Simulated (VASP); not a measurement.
# Si31W (a cell with a defect) in VASP: notebook

The runs below take Si31W (a cell with a defect) through single point, with r2SCAN.

Program: VASP 6.6.1. These are calculated values, not measurements. Logs are shortened: lines on timing, memory, paths and dates and some standing lists are left out, and cuts for length are marked.

## Step 1: The cell of the first run

The cell holds a defect, 32 atoms: a = 9.474 Å, b = 9.474 Å, c = 9.474 Å, α = 109.47°, β = 109.47°, γ = 109.47°.

## Step 2: Single point, r2SCAN, collinear spin

POSCAR

```
Si31W
1.0
   -5.4697269702      5.4697269702      5.4697269702
    5.4697269702     -5.4697269702      5.4697269702
    5.4697269702      5.4697269702     -5.4697269702
Si W
31 1
Direct
    0.0012995056      0.0005782425      0.2519274574
    0.0015205251      0.2508283629      0.0008593963
    0.0007148339      0.5001699702      0.7507534131
    0.0009513133      0.7514082177      0.5006747656
    0.2524123918      0.0005683341      0.0005919841
    0.2501321077      0.2490137655      0.7491294920
    0.2470828019      0.5000734818      0.5022635011
    0.2508384012      0.7495464341      0.2502380560
    0.5008729639     -0.0002144356      0.7515664189
    0.4991674266      0.2444406300      0.4985993348
    0.5030983514      0.5002631343      0.2468221663
    0.5013513321      0.7513848355      0.0002813685
    0.7520596211     -0.0002107453      0.5002249720
    0.7496978330      0.2490049814      0.2495149612
    0.7512885912      0.5002022859      0.0000288687
    0.7549397721      0.7559671347      0.7542727419
    0.0011160288      0.0002276142      0.5005425104
   -0.0010346487      0.2492723347      0.2499317750
    0.0010736680      0.5001946389      0.0005083873
    0.0030758487      0.7517085040      0.7516385533
    0.2489883439     -0.0024807242      0.2483414816
    0.2507612132      0.2494844119     -0.0014521257
    0.2505747335      0.5002026777      0.7525727243
    0.2499375899      0.7510067023      0.5008796413
    0.5010688932      0.0001826508      0.0005696788
    0.5007169049      0.2485662384      0.7509033372
    0.5014292574      0.7509646544      0.2492096656
    0.7516265601      0.0028877454      0.7510152976
    0.7515311471      0.2486146400      0.5001536029
    0.7532309997      0.5002119978      0.2499025303
    0.7523682584      0.7518312107      0.0024746642
    0.5010384526      0.5001791350      0.5005367700
```

INCAR.step1

```
SYSTEM = Si31W
PREC = Accurate
ENCUT = 440
ISMEAR = -1
SIGMA = 0.01
LREAL = Auto
LASPH = .TRUE.
NELM = 200
ISPIN = 2
MAGMOM = 0 0 0 0 0 0 -0.01 0 0 -0.01 -0.01 0 0 0 0 -0.01 0 0 0.01 0 0.01 0 0.01 0 0 0 0 0.01 0 0.01 0 0.52
NUPDOWN = 1.0
LMAXMIX = 4
NELECT = 139.0
NBANDS = 95
GGA = PE
ALGO = Normal
EDIFF = 1E-5
LWAVE = .TRUE.
LCHARG = .FALSE.
GGA_COMPAT = .FALSE.
```

INCAR.step2

```
SYSTEM = Si31W
PREC = Accurate
ENCUT = 440
EDIFF = 1E-6
ISMEAR = -1
SIGMA = 0.01
LREAL = Auto
LASPH = .TRUE.
NELM = 200
ALGO = Normal
ISIF = 2
LWAVE = .FALSE.
LCHARG = .TRUE.
ISPIN = 2
MAGMOM = 0 0 0 0 0 0 -0.01 0 0 -0.01 -0.01 0 0 0 0 -0.01 0 0 0.01 0 0.01 0 0.01 0 0 0 0 0.01 0 0.01 0 0.52
LORBIT = 11
NUPDOWN = 1.0
LMAXMIX = 4
METAGGA = R2SCAN
LMIXTAU = .TRUE.
LELF = .TRUE.
LVHAR = .TRUE.
NELECT = 139.0
NBANDS = 95
ISTART = 1
GGA_COMPAT = .FALSE.
```

KPOINTS

```
Automatic mesh
0
Gamma
  1 1 1
  0.25 0.25 0.25
```

Potentials or basis: VASP PAW PBE potentials, release 64 (Si, W_sv).

On the command line:

```bash
cat potpaw_PBE.64/Si/POTCAR potpaw_PBE.64/W_sv/POTCAR > POTCAR
cp INCAR.step1 INCAR
mpirun -np 1 vasp_std > vasp.out
cp INCAR.step2 INCAR
mpirun -np 1 vasp_std > vasp.out
```

OUTCAR:

```text
SYSTEM = Si31W
   PREC = Accurate
   ENCUT = 440
   EDIFF = 1E-6
   ISMEAR = -1
   LREAL = Auto
   LASPH = .TRUE.
   NELM = 200
   ISIF = 2
   ISPIN = 2
   LORBIT = 11
   NUPDOWN = 1.0
   METAGGA = R2SCAN
   NELECT = 139.0
   ISTART = 1

 ion  position               nearest neighbor table
   1  0.001  0.001  0.252-  17 2.36  31 2.36  21 2.37  18 2.37
   2  0.002  0.251  0.001-  28 2.36  19 2.36  18 2.37  22 2.37
   3  0.001  0.500  0.751-  23 2.36  19 2.36  29 2.37  20 2.37
   4  0.001  0.751  0.501-  17 2.36  24 2.36  30 2.37  20 2.37
   5  0.252  0.001  0.001-  25 2.36  20 2.36  21 2.37  22 2.37
   6  0.250  0.249  0.749-  17 2.36  22 2.36  23 2.37  26 2.37
[... 24 lines left out ...]
  31  0.752  0.752  0.002-   1 2.36  12 2.37  16 2.37  15 2.37
  32  0.501  0.500  0.501-  11 2.41  10 2.41  16 2.41   7 2.41

  LATTYP: Found a body centered cubic cell.
 ALAT       =    10.9394539404

  Lattice vectors:

 A1 = (  -5.4697269702,   5.4697269702,   5.4697269702)
 A2 = (   5.4697269702,  -5.4697269702,   5.4697269702)
 A3 = (   5.4697269702,   5.4697269702,  -5.4697269702)

Analysis of symmetry for initial positions (statically):
=====================================================================
 Subroutine PRICEL returns:
 Original cell was already a primitive cell.

 Routine SETGRP: Setting up the symmetry group for a
 body centered cubic supercell.

 Subroutine GETGRP returns: Found  1 space group operations
 (whereof  1 operations were pure point group operations)
 out of a pool of 48 trial point group operations.

The static configuration has the point symmetry C_1 .

Analysis of symmetry for dynamics (positions and initial velocities):
=====================================================================
 Subroutine PRICEL returns:
 Original cell was already a primitive cell.

 Routine SETGRP: Setting up the symmetry group for a
 body centered cubic supercell.

 Subroutine GETGRP returns: Found  1 space group operations
 (whereof  1 operations were pure point group operations)
 out of a pool of 48 trial point group operations.

The dynamic configuration has the point symmetry C_1 .

Analysis of structural, dynamic, and magnetic symmetry:
=====================================================================
 Subroutine PRICEL returns:
 Original cell was already a primitive cell.

 Routine SETGRP: Setting up the symmetry group for a
 body centered cubic supercell.

 Subroutine GETGRP returns: Found  1 space group operations
 (whereof  1 operations were pure point group operations)
 out of a pool of 48 trial point group operations.

The overall configuration has the point symmetry C_1 .

 Subroutine INISYM returns: Found  1 space group operations
 (whereof  1 operations are pure point group operations),
 and found     1 'primitive' translations

----------------------------------------------------------------------------------------

                                     Primitive cell

  volume of cell :     654.5713

  direct lattice vectors                    reciprocal lattice vectors
    -5.469726970  5.469726970  5.469726970     0.000000000  0.091412241  0.091412241
     5.469726970 -5.469726970  5.469726970     0.091412241  0.000000000  0.091412241
     5.469726970  5.469726970 -5.469726970     0.091412241  0.091412241  0.000000000

  length of vectors
     9.473845016  9.473845016  9.473845016     0.129276431  0.129276431  0.129276431

  position of ions in fractional coordinates (direct lattice)
     0.001299506  0.000578242  0.251927457
     0.001520525  0.250828363  0.000859396
     0.000714834  0.500169970  0.750753413
     0.000951313  0.751408218  0.500674766
     0.252412392  0.000568334  0.000591984
     0.250132108  0.249013766  0.749129492
[... 24 lines left out ...]
     0.752368258  0.751831211  0.002474664
     0.501038453  0.500179135  0.500536770

  ion indices of the primitive-cell ions
   primitive index   ion index
                 1           1
                 2           2
                 3           3
                 4           4
                 5           5
                 6           6
[... 24 lines left out ...]
                31          31
                32          32

----------------------------------------------------------------------------------------

 KPOINTS: Automatic mesh

Automatic generation of k-mesh.
 Grid dimensions read from file:
 generate k-points for:    1    1    1

 Generating k-lattice:

  Cartesian coordinates                     Fractional coordinates (reciprocal lattice)
     0.000000000  0.091412241  0.091412241     1.000000000  0.000000000  0.000000000
     0.091412241  0.000000000  0.091412241     0.000000000  1.000000000  0.000000000
     0.091412241  0.091412241  0.000000000     0.000000000  0.000000000  1.000000000

  Length of vectors
     0.129276431  0.129276431  0.129276431

  Shift w.r.t. Gamma in fractional coordinates (k-lattice)
     0.250000000  0.250000000  0.250000000

 Subroutine IBZKPT returns following result:
 ===========================================

 Found      1 irreducible k-points:

 Following reciprocal coordinates:
            Coordinates               Weight
  0.250000  0.250000  0.250000      2.000000
   k-points           NKPTS =      1   k-points in BZ     NKDIM =      1   number of bands    NBANDS=     95
   number of dos      NEDOS =    301   number of ions     NIONS =     32
   total plane-waves  NPLWV = 343000
   dimension x,y,z NGX =    70 NGY =   70 NGZ =   70
   dimension x,y,z NGXF=   140 NGYF=  140 NGZF=  140
   ions per type =              31   1
   NGX,Y,Z   is equivalent  to a cutoff of  12.28, 12.28, 12.28 a.u.
   NGXF,Y,Z  is equivalent  to a cutoff of  24.57, 24.57, 24.57 a.u.
 SYSTEM =  Si31W
   PREC   = accura    normal or accurate (medium, high low for compatibility)
   ISTART =      1    job   : 0-new  1-cont  2-samecut
   ICHARG =      0    charge: 1-file 2-atom 10-const
   ISPIN  =      2    spin polarized calculation?
   LNONCOLLINEAR =      F non collinear calculations
   LSORBIT =      F    spin-orbit coupling
   LASPH  =      T    aspherical Exc in radial PAW
   ENCUT  =  440.0 eV  32.34 Ry    5.69 a.u.  16.20 16.20 16.20*2*pi/ulx,y,z
   NELM   =    200;   NELMIN=  2; NELMDL=  0     # of ELM steps
   EDIFF  = 0.1E-05   stopping-criterion for ELM
   LREAL  =      T    real-space projection
   EDIFFG = 0.1E-04   stopping-criterion for IOM
   NSW    =      0    number of steps for IOM
   IBRION =     -1    ionic relax: 0-MD 1-quasi-New 2-CG
   NFREE  =      0    steps in history (QN), initial steepest desc. (CG)
   ISIF   =      2    stress and relaxation
   ISYM   =      2    0-nonsym 1-usesym 2-fastsym
   POTIM  = 0.5000    time-step for ionic-motion
   TEBEG  =    0.0;   TEEND  =   0.0 temperature during run
   PSTRESS=    0.0 pullay stress
   NELECT =     139.0000    total number of electrons
   NUPDOWN=       1.0000    fix difference up-down
   EMIN   =  10.00;   EMAX   =-10.00  energy-range for DOS
   EFERMI =   0.00;   METHOD = LEGACY
   ISMEAR =    -1;   SIGMA  =   0.01  broadening in eV -4-tet -1-fermi 0-gaus
   EFERMI_NEDOS =   21; number of points for ismear=-14 and -15
   IALGO  =     38    algorithm
   IMIX   =      4    mixing-type and parameters
     AMIX     =   0.40;   BMIX     =  1.00
     AMIX_MAG =   1.60;   BMIX_MAG =  1.00
  volume/ion in A,a.u.               =      20.46       138.04
  Fermi-wavevector in a.u.,A,eV,Ry     =   0.976699  1.845694 12.979157  0.953941
  Thomas-Fermi vector in A             =   2.107338
   LORBIT       =     11    0 simple, 1 ext, 2 COOP (PROOUT), +10 PAW based schemes
   METAGGA = R2SCAN    functional components
   LHFCALC =     F    Hartree Fock is set to
   AEXX    =    0.0000 exact exchange contribution
   IVDW    =     0    specifies the selected vdW correction
   LEPSILON=     F    determine dielectric tensor
   LRPA    =     F    only Hartree local field effects (RPA)
 spin polarized calculation
  energy-cutoff  :      440.00
  volume of cell :      654.57
 maximum number of plane-waves:     13700
 NGX is ok and might be reduce to    64
   NGX = 33   NGY = 33   NGZ = 33

 number of electron     139.0000007 magnetization       1.0000000

 Free energy of the ion-electron system (eV)
  ---------------------------------------------------
  ext. energy  EPLUGINS =         0.00000000
  ---------------------------------------------------
  free energy    TOTEN  =      -312.17258734 eV

  energy without entropy =     -312.17258733  energy(sigma->0) =     -312.17258733

 E-fermi :   6.1059     XC(G=0):  -9.8856

 val. band max:        5.9295530021   @ k =   0.2500   0.2500   0.2500
 cond. band min:       6.2821764252   @ k =   0.2500   0.2500   0.2500
 fundamental gap:      0.3526234231
 Fermi energy:         5.9763626227

 spin component 1

 k-point     1 :       0.2500    0.2500    0.2500
  band No.  band energies     occupation
      1     -69.0330      1.00000
      2     -33.1075      1.00000
      3     -32.6362      1.00000
      4     -32.6309      1.00000
      5      -6.0412      1.00000
      6      -6.0410      1.00000
[... 73 lines left out ...]
     80       7.5271      0.00000
     81       7.6525      0.00000
 Fermi energy:         6.1058630284

 spin component 2

 k-point     1 :       0.2500    0.2500    0.2500
  band No.  band energies     occupation
      1     -68.6945      1.00000
      2     -32.3250      1.00000
      3     -32.2852      1.00000
      4     -32.2845      1.00000
      5      -6.0366      1.00000
      6      -6.0363      1.00000
[... 73 lines left out ...]
     80       7.5327      0.00000
     81       7.6754      0.00000
 [bands above 81 left out]

------------------------ aborting loop because EDIFF is reached ----------------------------------------

  FORCE on cell =-STRESS in cart. coord.  units (eV):
  Direction    XX          YY          ZZ          XY          YZ          ZX
  --------------------------------------------------------------------------------------
  -------------------------------------------------------------------------------------
  Total        6.3049858      8.2687030      6.2901173      0.0093483     -0.0044051      0.0052730
  in kB       15.4325523     20.2390926     15.3961592      0.0228816     -0.0107823      0.0129067
  external PRESSURE =      17.0226013 kB  Pullay stress =       0.0000000 kB

 VOLUME and BASIS-vectors are now :
 -----------------------------------------------------------------------------
  energy-cutoff  :      440.00
  volume of cell :      654.57
      direct lattice vectors                 reciprocal lattice vectors
    -5.469726970  5.469726970  5.469726970     0.000000000  0.091412241  0.091412241
     5.469726970 -5.469726970  5.469726970     0.091412241  0.000000000  0.091412241
     5.469726970  5.469726970 -5.469726970     0.091412241  0.091412241  0.000000000

 POSITION                                       TOTAL-FORCE (eV/Angst)
 -----------------------------------------------------------------------------------
      1.37403      1.38192     -1.36770        -0.009844     -0.008218     -0.005215
      1.36835     -1.35895      1.37558         0.001478     -0.009795     -0.001944
      6.83830      1.37453     -1.36671        -0.000592      0.008038      0.003341
      6.84335     -1.36624      1.37665        -0.006809      0.009004      0.006929
     -1.37428      1.38076      1.38050        -0.006416     -0.003341     -0.009010
      4.09142      4.10365     -1.36734         0.009445      0.007271     -0.007596
[... 24 lines left out ...]
      0.01060      0.01647      8.21402         0.005180      0.005739      0.010939
      2.73310      2.74250      2.73859         0.001871      0.000390     -0.002029
 -----------------------------------------------------------------------------------
    total drift:                               -0.004485      0.004912      0.005773

  FREE ENERGIE OF THE ION-ELECTRON SYSTEM (eV)
  ---------------------------------------------------
  free  energy   TOTEN  =      -312.1725873373 eV

  energy  without entropy=     -312.1725873291  energy(sigma->0) =     -312.17258733

 total charge

# of ion       s       p       d       tot
------------------------------------------
    1        0.741   0.966   0.000   1.706
    2        0.739   0.964   0.000   1.703
    3        0.739   0.964   0.000   1.703
    4        0.741   0.965   0.000   1.706
    5        0.741   0.966   0.000   1.706
    6        0.741   0.966   0.000   1.706
[... 24 lines left out ...]
   31        0.744   0.960   0.000   1.704
   32        2.398   6.148   3.631  12.177
--------------------------------------------------
tot         25.428  36.101   3.631  65.160

 magnetization (x)

# of ion       s       p       d       tot
------------------------------------------
    1       -0.000  -0.000   0.000  -0.000
    2        0.002  -0.000   0.000   0.001
    3        0.002  -0.000   0.000   0.001
    4       -0.000  -0.000   0.000  -0.000
    5       -0.000  -0.000   0.000  -0.000
    6       -0.000  -0.000   0.000  -0.000
[... 24 lines left out ...]
   31        0.001   0.001   0.000   0.002
   32        0.015   0.005   0.615   0.635
--------------------------------------------------
tot          0.030   0.006   0.615   0.651
```

It took 25 min on 1 thread of Oxide Virtual Turin-like, shared host; peak memory 1.1 GiB.

Results:

* Free energy: -312.1726 eV
* Largest force: 0.038 eV/Å
* Net moment: 1.00 μB per cell
* Site moments: Si -0.00, +0.00, -0.01, +0.01 (each value once); W +0.64 μB
* Valence electrons inside the program's atomic spheres: Si 1.71, 1.70, 1.74 (each value once); W 12.18

Forces in eV/Å, atoms in the order of the input:
```
Si  -0.010 -0.008 -0.005
Si   0.001 -0.010 -0.002
Si  -0.001  0.008  0.003
Si  -0.007  0.009  0.007
Si  -0.006 -0.003 -0.009
Si   0.009  0.007 -0.008
Si   0.022 -0.004 -0.019
Si   0.000 -0.008  0.002
Si   0.006 -0.007  0.013
Si  -0.023  0.007 -0.020
Si  -0.027 -0.012  0.025
Si   0.009  0.006 -0.010
Si   0.008 -0.005  0.007
Si  -0.008  0.008  0.008
Si   0.000  0.010 -0.001
Si   0.021  0.007  0.021
Si   0.000 -0.001 -0.001
Si   0.014 -0.003 -0.005
Si  -0.001 -0.001  0.000
Si   0.012  0.004  0.007
Si   0.007  0.019  0.006
Si  -0.005 -0.006  0.012
Si  -0.007 -0.021  0.004
Si   0.007 -0.007 -0.015
Si  -0.002 -0.003  0.002
Si  -0.012  0.004 -0.007
Si  -0.012 -0.001  0.004
Si  -0.007  0.022 -0.006
Si  -0.007  0.002 -0.011
Si   0.008 -0.020 -0.008
Si   0.005  0.006  0.011
W    0.002  0.000 -0.002
```

Caveat: the k points lie up to 0.81 Å⁻¹ apart, too coarse for converged energies, forces and pressures; the cell carries a net charge on a neutralising background, which shifts energy and pressure; the cell is charged against a uniform background, so pressure and absolute levels hang on convention; the PAW data sets were made with another functional, which shifts forces and pressure a little; spin-orbit coupling is left out, which moves the levels of the heavy elements; the total moment is fixed, so each spin has its own Fermi level and the state may be an excited one.

[end of part 1 of 2]
